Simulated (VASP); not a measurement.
# YIn (P4/mmm) in VASP: notebook

Runs on YIn. Level: r2SCAN. Tasks: single point.

Program: VASP 6.6.1. These are calculated values, not measurements. Logs are shortened: lines on timing, memory, paths and dates and some standing lists are left out, and cuts for length are marked.

### 1 The cell of the first run

The structure is tetragonal, space group P4/mmm (No. 123). Conventional cell: a = 4.277 Å, b = 4.277 Å, c = 3.024 Å, α = 90.00°, β = 90.00°, γ = 90.00°. Within 4.0 Å of Y (site symmetry 4/mmm) lie 2 Y at 3.02 Å and 8 In at 3.38 Å. Within 4.0 Å of In (site symmetry 4/mmm) lie 2 In at 3.02 Å and 8 Y at 3.38 Å.

### 2 Single point, r2SCAN

The input, POSCAR:

```
YIn
1.0
    4.2767956965      0.0000000000      0.0000000000
    0.0000000000      4.2767956965      0.0000000000
    0.0000000000      0.0000000000      3.0236945575
Y In
1 1
Direct
    0.5000000000      0.5000000000      0.5000000000
    0.0000000000      0.0000000000      0.0000000000
```

The input, INCAR.step1:

```
  PREC = Accurate
  ENCUT = 520
  ISMEAR = 0
  SIGMA = 0.15
  LREAL = F
  LASPH = T
  NELM = 100
  NBANDS = 19
  GGA = PE
  ALGO = Normal
  EDIFF = 1E-4
  LWAVE = T
  LCHARG = F
```

The input, INCAR.step2:

```
  PREC = Accurate
  ENCUT = 520
  EDIFF = 1E-7
  ISMEAR = 0
  SIGMA = 0.15
  LREAL = F
  LASPH = T
  NELM = 100
  ALGO = Normal
  ISIF = 2
  LWAVE = F
  LCHARG = T
  METAGGA = R2SCAN
  LMIXTAU = T
  LELF = T
  LVHAR = T
  NBANDS = 19
  ISTART = 1
```

The input, KPOINTS:

```
regular mesh
0
Gamma
  14 14 14
```

Potentials or basis: VASP PAW PBE potentials, release 64 (Y_sv, In_d).

Launch:

```sh
> cat potpaw_PBE.64/Y_sv/POTCAR potpaw_PBE.64/In_d/POTCAR > POTCAR
> cp INCAR.step1 INCAR
> mpirun -np 1 vasp_std > vasp.out
> cp INCAR.step2 INCAR
> mpirun -np 1 vasp_std > vasp.out
```

OUTCAR:

```text
PREC = Accurate
   ENCUT = 520
   EDIFF = 1E-7
   ISMEAR = 0
   LREAL = F
   LASPH = T
   NELM = 100
   ISIF = 2
   METAGGA = R2SCAN
   ISTART = 1

 ion  position               nearest neighbor table
   1  0.500  0.500  0.500-   2 3.38   2 3.38   2 3.38   2 3.38   2 3.38   2 3.38   2 3.38   2 3.38

   2  0.000  0.000  0.000-   1 3.38   1 3.38   1 3.38   1 3.38   1 3.38   1 3.38   1 3.38   1 3.38

  LATTYP: Found a simple tetragonal cell.
 ALAT       =     4.2767956965
 C/A-ratio  =     0.7070000000

  Lattice vectors:

 A1 = (   4.2767956965,   0.0000000000,   0.0000000000)
 A2 = (   0.0000000000,   4.2767956965,   0.0000000000)
 A3 = (   0.0000000000,   0.0000000000,   3.0236945575)

Analysis of symmetry for initial positions (statically):
=====================================================================
 Subroutine PRICEL returns:
 Original cell was already a primitive cell.

 Routine SETGRP: Setting up the symmetry group for a
 simple tetragonal supercell.

 Subroutine GETGRP returns: Found 16 space group operations
 (whereof 16 operations were pure point group operations)
 out of a pool of 16 trial point group operations.

The static configuration has the point symmetry D_4h.

Analysis of symmetry for dynamics (positions and initial velocities):
=====================================================================
 Subroutine PRICEL returns:
 Original cell was already a primitive cell.

 Routine SETGRP: Setting up the symmetry group for a
 simple tetragonal supercell.

 Subroutine GETGRP returns: Found 16 space group operations
 (whereof 16 operations were pure point group operations)
 out of a pool of 16 trial point group operations.

The dynamic configuration has the point symmetry D_4h.

 Subroutine INISYM returns: Found 16 space group operations
 (whereof 16 operations are pure point group operations),
 and found     1 'primitive' translations

----------------------------------------------------------------------------------------

                                     Primitive cell

  volume of cell :      55.3063

  direct lattice vectors                    reciprocal lattice vectors
     4.276795696  0.000000000  0.000000000     0.233819914  0.000000000  0.000000000
     0.000000000  4.276795696  0.000000000     0.000000000  0.233819914  0.000000000
     0.000000000  0.000000000  3.023694557     0.000000000  0.000000000  0.330721236

  length of vectors
     4.276795696  4.276795696  3.023694557     0.233819914  0.233819914  0.330721236

  position of ions in fractional coordinates (direct lattice)
     0.500000000  0.500000000  0.500000000
     0.000000000  0.000000000  0.000000000

  ion indices of the primitive-cell ions
   primitive index   ion index
                 1           1
                 2           2

----------------------------------------------------------------------------------------

 KPOINTS: regular mesh

Automatic generation of k-mesh.
 Grid dimensions read from file:
 generate k-points for:   14   14   14

 Generating k-lattice:

  Cartesian coordinates                     Fractional coordinates (reciprocal lattice)
     0.016701422  0.000000000  0.000000000     0.071428571  0.000000000  0.000000000
     0.000000000  0.016701422  0.000000000     0.000000000  0.071428571  0.000000000
     0.000000000  0.000000000  0.023622945     0.000000000  0.000000000  0.071428571

  Length of vectors
     0.016701422  0.016701422  0.023622945

  Shift w.r.t. Gamma in fractional coordinates (k-lattice)
     0.000000000  0.000000000  0.000000000

 Subroutine IBZKPT returns following result:
 ===========================================

 Found    288 irreducible k-points:

 Following reciprocal coordinates:
            Coordinates               Weight
  0.000000  0.000000  0.000000      1.000000
  0.071429  0.000000  0.000000      4.000000
  0.142857  0.000000  0.000000      4.000000
  0.214286  0.000000  0.000000      4.000000
  0.285714  0.000000  0.000000      4.000000
  0.357143  0.000000  0.000000      4.000000
[... 16 lines left out ...]
  0.285714  0.214286  0.000000      8.000000
  0.357143  0.214286  0.000000      8.000000
 [... further k-points ...]
   k-points           NKPTS =    288   k-points in BZ     NKDIM =    288   number of bands    NBANDS=     19
   number of dos      NEDOS =    301   number of ions     NIONS =      2
   total plane-waves  NPLWV =  24576
   dimension x,y,z NGX =    32 NGY =   32 NGZ =   24
   dimension x,y,z NGXF=    64 NGYF=   64 NGZF=   48
   ions per type =               1   1
   NGX,Y,Z   is equivalent  to a cutoff of  12.44, 12.44, 13.20 a.u.
   NGXF,Y,Z  is equivalent  to a cutoff of  24.88, 24.88, 26.39 a.u.
 SYSTEM =  unknown system
   PREC   = accura    normal or accurate (medium, high low for compatibility)
   ISTART =      1    job   : 0-new  1-cont  2-samecut
   ICHARG =      0    charge: 1-file 2-atom 10-const
   ISPIN  =      1    spin polarized calculation?
   LNONCOLLINEAR =      F non collinear calculations
   LSORBIT =      F    spin-orbit coupling
   LASPH  =      T    aspherical Exc in radial PAW
   ENCUT  =  520.0 eV  38.22 Ry    6.18 a.u.   7.95  7.95  5.62*2*pi/ulx,y,z
   NELM   =    100;   NELMIN=  2; NELMDL=  0     # of ELM steps
   EDIFF  = 0.1E-06   stopping-criterion for ELM
   LREAL  =      F    real-space projection
   EDIFFG = 0.1E-05   stopping-criterion for IOM
   NSW    =      0    number of steps for IOM
   IBRION =     -1    ionic relax: 0-MD 1-quasi-New 2-CG
   NFREE  =      0    steps in history (QN), initial steepest desc. (CG)
   ISIF   =      2    stress and relaxation
   ISYM   =      2    0-nonsym 1-usesym 2-fastsym
   POTIM  = 0.5000    time-step for ionic-motion
   TEBEG  =    0.0;   TEEND  =   0.0 temperature during run
   PSTRESS=    0.0 pullay stress
   NELECT =      24.0000    total number of electrons
   NUPDOWN=      -1.0000    fix difference up-down
   EMIN   =  10.00;   EMAX   =-10.00  energy-range for DOS
   EFERMI =   0.00;   METHOD = LEGACY
   ISMEAR =     0;   SIGMA  =   0.15  broadening in eV -4-tet -1-fermi 0-gaus
   EFERMI_NEDOS =   21; number of points for ismear=-14 and -15
   IALGO  =     38    algorithm
   IMIX   =      4    mixing-type and parameters
     AMIX     =   0.40;   BMIX     =  1.00
     AMIX_MAG =   1.60;   BMIX_MAG =  1.00
  volume/ion in A,a.u.               =      27.65       186.61
  Fermi-wavevector in a.u.,A,eV,Ry     =   1.239425  2.342174 20.900922  1.536174
  Thomas-Fermi vector in A             =   2.373909
   LORBIT       =      0    0 simple, 1 ext, 2 COOP (PROOUT), +10 PAW based schemes
   METAGGA = R2SCAN    functional components
   LHFCALC =     F    Hartree Fock is set to
   AEXX    =    0.0000 exact exchange contribution
   IVDW    =     0    specifies the selected vdW correction
   LEPSILON=     F    determine dielectric tensor
   LRPA    =     F    only Hartree local field effects (RPA)
 non-spin polarized calculation
 Gauss-broadening in eV      SIGMA  =   0.15
  energy-cutoff  :      520.00
  volume of cell :       55.31
 maximum number of plane-waves:      1536
 NGX is ok and might be reduce to    32
   NGX = 15   NGY = 15   NGZ = 11

 number of electron      24.0000009 magnetization

 Free energy of the ion-electron system (eV)
  ---------------------------------------------------
  ext. energy  EPLUGINS =         0.00000000
  ---------------------------------------------------
  free energy    TOTEN  =       -43.67155232 eV

  energy without entropy =      -43.65531162  energy(sigma->0) =      -43.66343197

 E-fermi :   5.3539     XC(G=0): -10.7948

 val. band max:        5.3488367165   @ k =   0.2857   0.1429   0.0714
 cond. band min:       5.3578859872   @ k =   0.0714   0.0714   0.3571
 fundamental gap:      0.0090492707
 Fermi energy:         5.3539185627

 k-point     1 :       0.0000    0.0000    0.0000
  band No.  band energies     occupation
      1     -39.0220      2.00000
      2     -18.3346      2.00000
      3     -18.3346      2.00000
      4     -17.7324      2.00000
      5      -9.6650      2.00000
      6      -9.2906      2.00000
[... 11 lines left out ...]
     18      10.7243      0.00000
     19      14.6556      0.00000

 k-point     2 :       0.0714    0.0000    0.0000
  band No.  band energies     occupation
      1     -39.0219      2.00000
      2     -18.3381      2.00000
      3     -18.3345      2.00000
      4     -17.7323      2.00000
      5      -9.6645      2.00000
      6      -9.2899      2.00000
[... 11 lines left out ...]
     18      10.8395      0.00000
     19      14.7623      0.00000

 k-point     3 :       0.1429    0.0000    0.0000
  band No.  band energies     occupation
      1     -39.0215      2.00000
      2     -18.3478      2.00000
      3     -18.3343      2.00000
      4     -17.7320      2.00000
      5      -9.6633      2.00000
      6      -9.2880      2.00000
[... 11 lines left out ...]
     18      11.3538      0.00000
     19      14.9858      0.00000

 k-point     4 :       0.2143    0.0000    0.0000
  band No.  band energies     occupation
      1     -39.0210      2.00000
      2     -18.3617      2.00000
      3     -18.3338      2.00000
      4     -17.7316      2.00000
      5      -9.6616      2.00000
      6      -9.2852      2.00000
[... 11 lines left out ...]
     18      11.7342      0.00000
     19      14.8372      0.00000

 k-point     5 :       0.2857    0.0000    0.0000
  band No.  band energies     occupation
      1     -39.0205      2.00000
      2     -18.3771      2.00000
      3     -18.3334      2.00000
      4     -17.7311      2.00000
      5      -9.6597      2.00000
      6      -9.2821      2.00000
[... 11 lines left out ...]
     18      11.5986      0.00000
     19      15.0686      0.00000

 k-point     6 :       0.3571    0.0000    0.0000
  band No.  band energies     occupation
      1     -39.0200      2.00000
      2     -18.3909      2.00000
      3     -18.3330      2.00000
      4     -17.7307      2.00000
      5      -9.6581      2.00000
      6      -9.2793      2.00000
[... 11 lines left out ...]
     18      11.0934      0.00000
     19      14.4667      0.00000

 k-point     7 :       0.4286    0.0000    0.0000
  band No.  band energies     occupation
      1     -39.0196      2.00000
      2     -18.4005      2.00000
      3     -18.3327      2.00000
      4     -17.7304      2.00000
      5      -9.6570      2.00000
      6      -9.2773      2.00000
[... 11 lines left out ...]
     18      11.7625      0.00000
     19      13.8221      0.00000

 k-point     8 :       0.5000    0.0000    0.0000
  band No.  band energies     occupation
      1     -39.0195      2.00000
      2     -18.4038      2.00000
      3     -18.3326      2.00000
      4     -17.7303      2.00000
      5      -9.6566      2.00000
      6      -9.2765      2.00000
[... 256 lines left out ...]
 k-point    20 :       0.4286    0.1429    0.0000
  band No.  band energies     occupation
      1     -39.0192      2.00000
      2     -18.3980      2.00000
      3     -18.3437      2.00000
      4     -17.7298      2.00000
      5      -9.6555      2.00000
      6      -9.2849      2.00000
[... 11 lines left out ...]
     18      11.2953      0.00000
     19      14.0449      0.00000

 k-point    21 :       0.5000    0.1429    0.0000
  band No.  band energies     occupation
      1     -39.0191      2.00000
      2     -18.4012      2.00000
      3     -18.3435      2.00000
      4     -17.7297      2.00000
      5      -9.6551      2.00000
      6      -9.2847      2.00000
[... 11 lines left out ...]
     18      11.2878      0.00000
     19      13.9290      0.00000

 k-point    22 :       0.2143    0.2143    0.0000
  band No.  band energies     occupation
      1     -39.0201      2.00000
      2     -18.3618      2.00000
      3     -18.3564      2.00000
      4     -17.7306      2.00000
      5      -9.6584      2.00000
      6      -9.2885      2.00000
[... 11 lines left out ...]
     18      12.4935      0.00000
     19      14.7490      0.00000

 k-point    23 :       0.2857    0.2143    0.0000
  band No.  band energies     occupation
      1     -39.0196      2.00000
      2     -18.3740      2.00000
      3     -18.3572      2.00000
      4     -17.7300      2.00000
      5      -9.6566      2.00000
      6      -9.2903      2.00000
[... 11 lines left out ...]
     18      12.0358      0.00000
     19      14.7303      0.00000

 k-point    24 :       0.3571    0.2143    0.0000
  band No.  band energies     occupation
      1     -39.0191      2.00000
      2     -18.3866      2.00000
      3     -18.3561      2.00000
      4     -17.7295      2.00000
      5      -9.6550      2.00000
      6      -9.2918      2.00000
[... 11 lines left out ...]
     18      11.4401      0.00000
     19      14.6569      0.00000

 [... further k-points ...]
[... 5 lines left out ...]
  --------------------------------------------------------------------------------------
  -------------------------------------------------------------------------------------
  Total       -2.1172676     -2.1172676      2.3112093      0.0000000      0.0000000      0.0000000
  in kB      -61.3354301    -61.3354301     66.9537526      0.0000000      0.0000000      0.0000000
  external PRESSURE =     -18.5723692 kB  Pullay stress =       0.0000000 kB

 VOLUME and BASIS-vectors are now :
 -----------------------------------------------------------------------------
  energy-cutoff  :      520.00
  volume of cell :       55.31
      direct lattice vectors                 reciprocal lattice vectors
     4.276795696  0.000000000  0.000000000     0.233819914  0.000000000  0.000000000
     0.000000000  4.276795696  0.000000000     0.000000000  0.233819914  0.000000000
     0.000000000  0.000000000  3.023694557     0.000000000  0.000000000  0.330721236

 POSITION                                       TOTAL-FORCE (eV/Angst)
 -----------------------------------------------------------------------------------
      2.13840      2.13840      1.51185         0.000000      0.000000      0.000000
      0.00000      0.00000      0.00000         0.000000      0.000000      0.000000
 -----------------------------------------------------------------------------------
    total drift:                                0.000000     -0.000000     -0.000000

  FREE ENERGIE OF THE ION-ELECTRON SYSTEM (eV)
  ---------------------------------------------------
  free  energy   TOTEN  =       -43.6715523196 eV

  energy  without entropy=      -43.6553116197  energy(sigma->0) =      -43.66343197
```

Wall time 20 min (1 thread of Oxide Virtual Turin-like, shared host); peak memory 0.43 GiB.

Results:

```
Free energy            : -43.6716 eV
Pressure               : -1.9 GPa
Band gap on the k mesh : zero (bands 12 and 13 overlap by 2.29 eV)
```

Stress tensor (GPa, compression positive):
```
-6.13  0.00  0.00
 0.00 -6.13  0.00
 0.00  0.00  6.70
```

Levels at points of the mesh, in eV from the Fermi level:
| k point | band 8 | band 9 | band 10 | band 11 | band 12 | band 13 | band 14 | band 15 | band 16 | band 17 |
| --- | --- | --- | --- | --- | --- | --- | --- | --- | --- | --- |
| (0.00, 0.00, 0.00) | -14.48 | -14.48 | -8.14 | -0.65 | -0.10 | 1.12 | 1.12 | 2.63 | 5.26 | 5.37 |
| (0.50, 0.00, 0.00) | -14.48 | -14.48 | -6.66 | -4.06 | -0.57 | -0.31 | 3.34 | 4.61 | 4.88 | 5.38 |
| (0.50, 0.50, 0.00) | -14.49 | -14.49 | -6.43 | -2.09 | -2.09 | -1.10 | 3.48 | 3.82 | 5.00 | 5.00 |
| (0.00, 0.00, 0.50) | -14.58 | -14.34 | -3.58 | -3.19 | -0.12 | -0.12 | 1.80 | 3.50 | 6.49 | 6.67 |
| (0.50, 0.00, 0.50) | -14.55 | -14.32 | -3.83 | -1.68 | 0.22 | 0.82 | 1.09 | 2.72 | 3.62 | 4.66 |
| (0.50, 0.50, 0.50) | -14.51 | -14.30 | -2.11 | -1.99 | -1.99 | -1.49 | 4.37 | 4.37 | 4.60 | 4.88 |

Caveat: the PAW data sets were made with another functional, which shifts forces and pressure a little; spin-orbit coupling is left out, which moves the levels of the heavy elements.

### 3 Single point, r2SCAN

The input, POSCAR:

```
YIn
1.0
    3.3944949939      0.0000000000      0.0000000000
    0.0000000000      3.3944949939      0.0000000000
    0.0000000000      0.0000000000      4.7998159213
Y In
1 1
Direct
    0.5000000000      0.5000000000      0.5000000000
    0.0000000000      0.0000000000      0.0000000000
```

The input, INCAR.step1:

```
SYSTEM = YIn
PREC     = Accurate       ! precision mode
ENCUT    = 520            ! plane-wave cutoff, eV
ISMEAR   = 0              ! smearing method
SIGMA    = 0.15           ! smearing width, eV
LREAL    = .FALSE.        ! projectors in reciprocal space
LASPH    = .TRUE.         ! aspherical terms in the spheres
NELM     = 60             ! most SCF steps
NBANDS   = 19             ! bands
GGA      = PE             ! functional
ALGO     = Normal         ! electronic algorithm
EDIFF    = 1E-4           ! SCF threshold, eV
LWAVE    = .TRUE.         ! write WAVECAR
LCHARG   = .FALSE.        ! write CHGCAR
```

The input, INCAR.step2:

```
SYSTEM = YIn
PREC     = Accurate       ! precision mode
ENCUT    = 520            ! plane-wave cutoff, eV
EDIFF    = 1E-7           ! SCF threshold, eV
ISMEAR   = 0              ! smearing method
SIGMA    = 0.15           ! smearing width, eV
LREAL    = .FALSE.        ! projectors in reciprocal space
LASPH    = .TRUE.         ! aspherical terms in the spheres
NELM     = 60             ! most SCF steps
ALGO     = Normal         ! electronic algorithm
ISIF     = 2              ! what is computed and relaxed
LWAVE    = .FALSE.        ! write WAVECAR
LCHARG   = .FALSE.        ! write CHGCAR
METAGGA  = R2SCAN         ! meta-GGA
LMIXTAU  = .TRUE.       
NBANDS   = 19             ! bands
ISTART   = 1
```

The input, KPOINTS:

```
Automatic mesh
0
G
  14 14 14
  0 0 0
```

Potentials or basis: VASP PAW PBE potentials, release 64 (Y_sv, In_d).

Launch:

```sh
> cat potpaw_PBE.64/Y_sv/POTCAR potpaw_PBE.64/In_d/POTCAR > POTCAR
> cp INCAR.step1 INCAR
> mpirun -np 1 vasp_std > vasp.out
> cp INCAR.step2 INCAR
> mpirun -np 1 vasp_std > vasp.out
```

Wall time 19 min (1 thread of Oxide Virtual Turin-like, shared host); peak memory 0.42 GiB.

Results (log left out):

- Free energy: -44.0079 eV
- Pressure: -3.1 GPa
- Band gap on the k mesh: zero (bands 12 and 13 overlap by 2.22 eV)

Stress tensor (GPa, compression positive):
```
-1.37  0.00  0.00
 0.00 -1.37  0.00
 0.00  0.00 -6.55
```

Levels at points of the mesh, in eV from the Fermi level:
```
           k point  band 9  band 10  band 11  band 12  band 13  band 14  band 15  band 16
(0.00, 0.00, 0.00)  -14.63    -8.31    -1.13    -0.49    -0.23     3.66     3.66     5.01
(0.50, 0.00, 0.00)  -14.58    -5.14    -3.78    -1.47     0.30     2.44     3.99     4.30
(0.50, 0.50, 0.00)  -14.50    -3.74    -0.81    -0.81     0.97     0.97     1.08     2.60
(0.00, 0.00, 0.50)  -14.63    -7.20    -4.57    -0.19     1.56     2.48     2.48     4.99
(0.50, 0.00, 0.50)  -14.57    -5.44    -2.38    -1.18    -0.61     2.80     2.83     3.81
(0.50, 0.50, 0.50)  -14.50    -2.38    -2.10    -2.10    -1.75     3.37     3.98     4.32
```

Caveat: the cell stands under tension; the PAW data sets were made with another functional, which shifts forces and pressure a little; spin-orbit coupling is left out, which moves the levels of the heavy elements.
